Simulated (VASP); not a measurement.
# LiMg3 (Pm-3m) in VASP: a series of runs

The runs below take LiMg3 through single point, with LDA.

All numbers are computed with VASP 6.6.1; they aren't measurements. Logs are shortened: lines on timing, memory, paths and dates and some standing lists are left out, and cuts for length are marked.

## 1. Starting point

It takes space group Pm-3m (No. 221, cubic). Conventional cell: a = 4.227 Å, b = 4.227 Å, c = 4.227 Å, α = 90.00°, β = 90.00°, γ = 90.00°. Li (site symmetry m-3m) is surrounded by 12 Mg at 2.99 Å. Around Mg (site symmetry 4/mmm) lie 4 Li at 2.99 Å and 8 Mg at 2.99 Å.

The cell comes from a database or a generator and needn't be the stable form of this composition.

## 2. Single point, LDA

Contents of INCAR:

```
SYSTEM = LiMg3
PREC = Accurate
ENCUT = 520
EDIFF = 1E-7
ISMEAR = -1
SIGMA = 0.1
LREAL = .False.
LASPH = .True.
NELM = 60
ALGO = Normal
ISIF = 2
LWAVE = .False.
LCHARG = .False.
GGA = CA
NBANDS = 12
```

Contents of KPOINTS:

```
regular mesh
0
Gamma
  5 5 5
  0 0 0
```

Contents of POSCAR:

```
LiMg3
1.0
    4.2270567195      0.0000000000      0.0000000000
    0.0000000000      4.2270567195      0.0000000000
    0.0000000000      0.0000000000      4.2270567195
Li Mg
1 3
Direct
    0.0000000000      0.0000000000      0.0000000000
    0.5000000000      0.5000000000      0.0000000000
    0.5000000000      0.0000000000      0.5000000000
    0.0000000000      0.5000000000      0.5000000000
```

Potentials or basis: VASP PAW LDA potentials, release 64 (Li_sv, Mg).

Command:

```sh
cat potpaw_LDA.64/Li_sv/POTCAR potpaw_LDA.64/Mg/POTCAR > POTCAR
mpirun -np 1 vasp_std > vasp.out
```

OUTCAR:

```text
SYSTEM = LiMg3
   PREC = Accurate
   ENCUT = 520
   EDIFF = 1E-7
   ISMEAR = -1
   LREAL = .False.
   LASPH = .True.
   NELM = 60
   ISIF = 2
   GGA = CA

 ion  position               nearest neighbor table
   1  0.000  0.000  0.000-   2 2.99   3 2.99   4 2.99   3 2.99   4 2.99   2 2.99   4 2.99   4 2.99
                             2 2.99   3 2.99   3 2.99   2 2.99
   2  0.500  0.500  0.000-   1 2.99   3 2.99   4 2.99   3 2.99   4 2.99   1 2.99   3 2.99   3 2.99
                             1 2.99   4 2.99   4 2.99   1 2.99
   3  0.500  0.000  0.500-   1 2.99   2 2.99   4 2.99   1 2.99   2 2.99   2 2.99   4 2.99   2 2.99
                             1 2.99   4 2.99   1 2.99   4 2.99
   4  0.000  0.500  0.500-   1 2.99   2 2.99   3 2.99   1 2.99   2 2.99   1 2.99   3 2.99   1 2.99
                             2 2.99   3 2.99   2 2.99   3 2.99

  LATTYP: Found a simple cubic cell.
 ALAT       =     4.2270567195

  Lattice vectors:

 A1 = (   4.2270567195,   0.0000000000,   0.0000000000)
 A2 = (   0.0000000000,   4.2270567195,   0.0000000000)
 A3 = (   0.0000000000,   0.0000000000,   4.2270567195)

Analysis of symmetry for initial positions (statically):
=====================================================================
 Subroutine PRICEL returns:
 Original cell was already a primitive cell.

 Routine SETGRP: Setting up the symmetry group for a
 simple cubic supercell.

 Subroutine GETGRP returns: Found 48 space group operations
 (whereof 48 operations were pure point group operations)
 out of a pool of 48 trial point group operations.

The static configuration has the point symmetry O_h .

Analysis of symmetry for dynamics (positions and initial velocities):
=====================================================================
 Subroutine PRICEL returns:
 Original cell was already a primitive cell.

 Routine SETGRP: Setting up the symmetry group for a
 simple cubic supercell.

 Subroutine GETGRP returns: Found 48 space group operations
 (whereof 48 operations were pure point group operations)
 out of a pool of 48 trial point group operations.

The dynamic configuration has the point symmetry O_h .

 Subroutine INISYM returns: Found 48 space group operations
 (whereof 48 operations are pure point group operations),
 and found     1 'primitive' translations

----------------------------------------------------------------------------------------

                                     Primitive cell

  volume of cell :      75.5291

  direct lattice vectors                    reciprocal lattice vectors
     4.227056720  0.000000000  0.000000000     0.236571228  0.000000000  0.000000000
     0.000000000  4.227056720  0.000000000     0.000000000  0.236571228  0.000000000
     0.000000000  0.000000000  4.227056720     0.000000000  0.000000000  0.236571228

  length of vectors
     4.227056720  4.227056720  4.227056720     0.236571228  0.236571228  0.236571228

  position of ions in fractional coordinates (direct lattice)
     0.000000000  0.000000000  0.000000000
     0.500000000  0.500000000  0.000000000
     0.500000000  0.000000000  0.500000000
     0.000000000  0.500000000  0.500000000

  ion indices of the primitive-cell ions
   primitive index   ion index
                 1           1
                 2           2
                 3           3
                 4           4

----------------------------------------------------------------------------------------

 KPOINTS: regular mesh

Automatic generation of k-mesh.
 Grid dimensions read from file:
 generate k-points for:    5    5    5

 Generating k-lattice:

  Cartesian coordinates                     Fractional coordinates (reciprocal lattice)
     0.047314246  0.000000000  0.000000000     0.200000000  0.000000000  0.000000000
     0.000000000  0.047314246  0.000000000     0.000000000  0.200000000  0.000000000
     0.000000000  0.000000000  0.047314246     0.000000000  0.000000000  0.200000000

  Length of vectors
     0.047314246  0.047314246  0.047314246

  Shift w.r.t. Gamma in fractional coordinates (k-lattice)
     0.000000000  0.000000000  0.000000000

 Subroutine IBZKPT returns following result:
 ===========================================

 Found     10 irreducible k-points:

 Following reciprocal coordinates:
            Coordinates               Weight
  0.000000  0.000000  0.000000      1.000000
  0.200000  0.000000  0.000000      6.000000
  0.400000  0.000000  0.000000      6.000000
  0.200000  0.200000  0.000000     12.000000
  0.400000  0.200000  0.000000     24.000000
  0.400000  0.400000  0.000000     12.000000
  0.200000  0.200000  0.200000      8.000000
  0.400000  0.200000  0.200000     24.000000
  0.400000  0.400000  0.200000     24.000000
  0.400000  0.400000  0.400000      8.000000
   k-points           NKPTS =     10   k-points in BZ     NKDIM =     10   number of bands    NBANDS=     12
   number of dos      NEDOS =    301   number of ions     NIONS =      4
   total plane-waves  NPLWV =  32768
   dimension x,y,z NGX =    32 NGY =   32 NGZ =   32
   dimension x,y,z NGXF=    64 NGYF=   64 NGZF=   64
   ions per type =               1   3
   NGX,Y,Z   is equivalent  to a cutoff of  12.59, 12.59, 12.59 a.u.
   NGXF,Y,Z  is equivalent  to a cutoff of  25.17, 25.17, 25.17 a.u.
 SYSTEM =  LiMg3
   PREC   = accura    normal or accurate (medium, high low for compatibility)
   ISTART =      0    job   : 0-new  1-cont  2-samecut
   ICHARG =      2    charge: 1-file 2-atom 10-const
   ISPIN  =      1    spin polarized calculation?
   LNONCOLLINEAR =      F non collinear calculations
   LSORBIT =      F    spin-orbit coupling
   LASPH  =      T    aspherical Exc in radial PAW
   ENCUT  =  520.0 eV  38.22 Ry    6.18 a.u.   7.86  7.86  7.86*2*pi/ulx,y,z
   NELM   =     60;   NELMIN=  2; NELMDL= -5     # of ELM steps
   EDIFF  = 0.1E-06   stopping-criterion for ELM
   LREAL  =      F    real-space projection
   EDIFFG = 0.1E-05   stopping-criterion for IOM
   NSW    =      0    number of steps for IOM
   IBRION =     -1    ionic relax: 0-MD 1-quasi-New 2-CG
   NFREE  =      0    steps in history (QN), initial steepest desc. (CG)
   ISIF   =      2    stress and relaxation
   ISYM   =      2    0-nonsym 1-usesym 2-fastsym
   POTIM  = 0.5000    time-step for ionic-motion
   TEBEG  =    0.0;   TEEND  =   0.0 temperature during run
   PSTRESS=    0.0 pullay stress
   NELECT =       9.0000    total number of electrons
   NUPDOWN=      -1.0000    fix difference up-down
   EMIN   =  10.00;   EMAX   =-10.00  energy-range for DOS
   EFERMI =   0.00;   METHOD = LEGACY
   ISMEAR =    -1;   SIGMA  =   0.10  broadening in eV -4-tet -1-fermi 0-gaus
   EFERMI_NEDOS =   21; number of points for ismear=-14 and -15
   IALGO  =     38    algorithm
   IMIX   =      4    mixing-type and parameters
     AMIX     =   0.40;   BMIX     =  1.00
     AMIX_MAG =   1.60;   BMIX_MAG =  1.00
  volume/ion in A,a.u.               =      18.88       127.42
  Fermi-wavevector in a.u.,A,eV,Ry     =   0.805597  1.522357  8.829988  0.648986
  Thomas-Fermi vector in A             =   1.913871
   LORBIT       =      0    0 simple, 1 ext, 2 COOP (PROOUT), +10 PAW based schemes
   GGA     = CA    functional components
   LHFCALC =     F    Hartree Fock is set to
   AEXX    =    0.0000 exact exchange contribution
   IVDW    =     0    specifies the selected vdW correction
   LEPSILON=     F    determine dielectric tensor
   LRPA    =     F    only Hartree local field effects (RPA)
 non-spin polarized calculation
  energy-cutoff  :      520.00
  volume of cell :       75.53
 maximum number of plane-waves:      2052
 NGX is ok and might be reduce to    32
   NGX = 15   NGY = 15   NGZ = 15

 number of electron       8.9999990 magnetization

 Free energy of the ion-electron system (eV)
  ---------------------------------------------------
  ext. energy  EPLUGINS =         0.00000000
  ---------------------------------------------------
  free energy    TOTEN  =        -7.64308720 eV

  energy without entropy =       -7.61237478  energy(sigma->0) =       -7.62773099

 E-fermi :   2.6496     XC(G=0):  -8.8809

 val. band max:        2.3714369067   @ k =   0.4000   0.2000   0.2000
 cond. band min:       2.7932629997   @ k =   0.4000   0.4000   0.4000
 fundamental gap:      0.4218260930
 Fermi energy:         2.6495827302

 k-point     1 :       0.0000    0.0000    0.0000
  band No.  band energies     occupation
      1     -42.4195      2.00000
      2      -4.0826      2.00000
      3       3.0191      0.04850
      4       3.0191      0.04850
      5       3.0191      0.04850
      6       4.5094      0.00000
      7       4.5094      0.00000
      8       4.9764      0.00000
      9      10.2496      0.00000
     10      10.2496      0.00000
     11      10.2496      0.00000
     12      10.7397      0.00000

 k-point     2 :       0.2000    0.0000    0.0000
  band No.  band energies     occupation
      1     -42.4194      2.00000
      2      -3.7724      2.00000
      3       0.9754      2.00000
      4       3.3201      0.00245
      5       3.3201      0.00245
      6       4.8102      0.00000
      7       4.9426      0.00000
      8       7.2492      0.00000
      9       7.8522      0.00000
     10       7.8522      0.00000
     11       9.8813      0.00000
     12      10.1455      0.00000
[... 91 lines left out ...]
 k-point     9 :       0.4000    0.4000    0.2000
  band No.  band energies     occupation
      1     -42.4193      2.00000
      2      -1.3451      2.00000
      3       0.1462      2.00000
      4       0.5237      2.00000
      5       1.8847      1.99905
      6       3.6023      0.00015
      7       4.9578      0.00000
      8       5.2290      0.00000
      9       6.6470      0.00000
     10       9.8456      0.00000
     11      11.0615      0.00000
     12      11.3395      0.00000

 k-point    10 :       0.4000    0.4000    0.4000
  band No.  band energies     occupation
      1     -42.4192      2.00000
      2      -0.4265      2.00000
      3       1.0964      2.00000
      4       1.0964      2.00000
      5       1.2009      2.00000
      6       2.7933      0.38408
      7       2.7933      0.38408
      8       3.6326      0.00011
      9       4.9944      0.00000
     10      13.3001      0.00000
     11      13.4889      0.00000
     12      13.4889      0.00000

------------------------ aborting loop because EDIFF is reached ----------------------------------------

  FORCE on cell =-STRESS in cart. coord.  units (eV):
  Direction    XX          YY          ZZ          XY          YZ          ZX
  --------------------------------------------------------------------------------------
  -------------------------------------------------------------------------------------
  Total        1.4162254      1.4162254      1.4162254     -0.0000000     -0.0000000      0.0000000
  in kB       30.0419924     30.0419924     30.0419924     -0.0000000     -0.0000000      0.0000000
  external PRESSURE =      30.0419924 kB  Pullay stress =       0.0000000 kB

 VOLUME and BASIS-vectors are now :
 -----------------------------------------------------------------------------
  energy-cutoff  :      520.00
  volume of cell :       75.53
      direct lattice vectors                 reciprocal lattice vectors
     4.227056720  0.000000000  0.000000000     0.236571228  0.000000000  0.000000000
     0.000000000  4.227056720  0.000000000     0.000000000  0.236571228  0.000000000
     0.000000000  0.000000000  4.227056720     0.000000000  0.000000000  0.236571228

 POSITION                                       TOTAL-FORCE (eV/Angst)
 -----------------------------------------------------------------------------------
      0.00000      0.00000      0.00000         0.000000      0.000000      0.000000
      2.11353      2.11353      0.00000         0.000000      0.000000      0.000000
      2.11353      0.00000      2.11353         0.000000      0.000000      0.000000
      0.00000      2.11353      2.11353         0.000000      0.000000      0.000000
 -----------------------------------------------------------------------------------
    total drift:                                0.000000      0.000000      0.000000

  FREE ENERGIE OF THE ION-ELECTRON SYSTEM (eV)
  ---------------------------------------------------
  free  energy   TOTEN  =        -7.6430872004 eV

  energy  without entropy=       -7.6123747801  energy(sigma->0) =       -7.62773099
```

Wall time 4.6 s (1 thread of AMD EPYC 9R45 (Zen 5), shared host); peak memory 0.12 GiB.

Results:

| Quantity | Value |
| --- | --- |
| Free energy | -7.6431 eV |
| Band gap on the k mesh | none (metal or under the smearing width) |

Levels at points of the mesh, in eV from the Fermi level:
```tsv
k point	band 2	band 3	band 4	band 5	band 6	band 7
(0.00, 0.00, 0.00)	-6.73	0.37	0.37	0.37	1.86	1.86
```

Caveat: the cutoff is under 1.25 times the usual one of these potentials, so pressure, stress and relaxed cells hold a basis-set (Pulay) error.

## 3. Single point, LDA

This run uses another cell than the first one, of 19.74 Å³/atom, 1.045 times its volume.

Contents of INCAR:

```
PREC     = Accurate       # precision mode
ENCUT    = 520            # plane-wave cutoff, eV
EDIFF    = 1E-7           # SCF threshold, eV
ISMEAR   = -1             # smearing method
SIGMA    = 0.1            # smearing width, eV
LREAL    = False          # projectors in reciprocal space
LASPH    = True           # aspherical terms in the spheres
NELM     = 100            # most SCF steps
ALGO     = Normal         # electronic algorithm
ISIF     = 2              # what is computed and relaxed
LWAVE    = False          # write WAVECAR
LCHARG   = False          # write CHGCAR
GGA      = CA             # functional
NBANDS   = 12             # bands
```

Contents of KPOINTS:

```
regular mesh
0
Gamma
  5 5 5
```

Contents of POSCAR:

```
LiMg3
1.0
    4.2901564211      0.0000000000      0.0000000000
    0.0000000000      4.2901564211      0.0000000000
    0.0000000000      0.0000000000      4.2901564211
Li Mg
1 3
Direct
    0.0000000000      0.0000000000      0.0000000000
    0.5000000000      0.5000000000      0.0000000000
    0.5000000000      0.0000000000      0.5000000000
    0.0000000000      0.5000000000      0.5000000000
```

Potentials or basis: VASP PAW LDA potentials, release 64 (Li_sv, Mg).

Command:

```sh
cat potpaw_LDA.64/Li_sv/POTCAR potpaw_LDA.64/Mg/POTCAR > POTCAR
mpirun -np 1 vasp_std > vasp.out
```

Run time: 4.6 s. Hardware: 1 thread of AMD EPYC 9R45 (Zen 5), shared host; peak memory 0.12 GiB.

Results (log left out):

| Item | Value |
| --- | --- |
| Free energy | -7.6878 eV |
| Band gap on the k mesh | none (metal or under the smearing width) |

Levels at points of the mesh, in eV from the Fermi level:
```tsv
k point	band 1	band 2	band 3	band 4	band 5	band 6	band 7	band 8	band 9
(0.00, 0.00, 0.00)	-45.14	-6.56	0.37	0.37	0.37	1.79	1.79	2.33	7.48
```

Caveat: the cutoff is under 1.25 times the usual one of these potentials, so pressure, stress and relaxed cells hold a basis-set (Pulay) error.

(Continued in part 2 of 2.)
